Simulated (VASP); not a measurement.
# CO2: pressure against volume scale, fitted and tested on a withheld row

System: CO2, 2 C and 4 O in the cell, space group I-42d. From the study “A VASP study of CO2 (r2SCAN): structure first, properties next”.

Method: r2SCAN; plane waves and PAW (C, O) (VASP 6.6.1). Settings shared by all rows: PAW datasets (C, O), PAW release PBE 64, 8×8×8 k-mesh, ENCUT 520 eV, ISMEAR 0, SIGMA 0.05 eV. Semilocal functionals usually underestimate gaps. No search among competing phases was made, and a listed structure need not be the one stable at ambient conditions. All values are for a static lattice at zero temperature.

Computed values, one withheld:

| volume scale | pressure (GPa) |
| --- | --- |
| 0.94 | 19.89 |
| 0.96 | 12.55 |
| 0.98 | 5.94 |
| 1 | ? |
| 1.02 | -5.38 |
| 1.04 | -10.22 |
| 1.06 | -14.57 |

**Question.** Choose a law, fit it, and give the withheld pressure (volume scale = 1).

**Law.** The bulk modulus is B = −dP/d ln V, and it changes with volume, so the pressure is fitted as a parabola in u = ln(V/1). In symbols, P = c0 + c1 u + c2 u², with pressure in GPa.

**Fit.** Least squares on 6 rows gives c0 = -0.020628, c1 = -284.192 and c2 = 600.246.

```
volume scale          u  computed      fit  computed − fit
        0.94  -0.061875     19.89   19.862           0.028
        0.96  -0.040822     12.55   12.581          -0.031
        0.98  -0.020203      5.94    5.966          -0.026
        1.02   0.019803     -5.38   -5.413           0.033
        1.04   0.039221    -10.22  -10.244           0.024
        1.06   0.058269    -14.57  -14.542          -0.028
```

At V = 1, where u = 0, the slope gives B = −dP/d ln V = 284 GPa. The fit crosses zero pressure at u = -7.3e-5, V = 0.9999.

Shape and fractional positions are held, so this modulus can lie above that of a cell free to relax.

**Prediction.** At volume scale = 1, u = 0, so the law predicts -0.021 GPa. The computed value is -0.02 GPa, within one unit of its last digit of the prediction. The row lies between fitted rows, so this is an interpolation. The miss is of the size of the rounding of the printed values.

Wall times in the study that this comes from, which may hold more runs than are used here (VASP, SCF, r2SCAN, CO2, 6 atoms, k-mesh 8×8×8, cutoff 520 eV): 7 runs, 64 to 69 s each, on 4 MPI ranks of AMD EPYC 7R43 (Zen 3), shared host.

[Lines on the potential files, build, host, timing and source positions are cut from VASP's logs without a mark.]

[Logs are printed without paths, hosts, clocks, repeated set-up lines and the standing remarks that a program may print on its own settings, such as how far it seeks lower states.]

[Hosts, paths, dates, database ids (printed as entryN), source tags and the programs' standing remarks are cut or masked in the printed files.]

[A measured line is paired with the nearest computed mode of its activity, which favours agreement.]

[In band tables of VASP the shares of atoms and orbitals are scaled to a sum of 1 inside the atoms' spheres.]
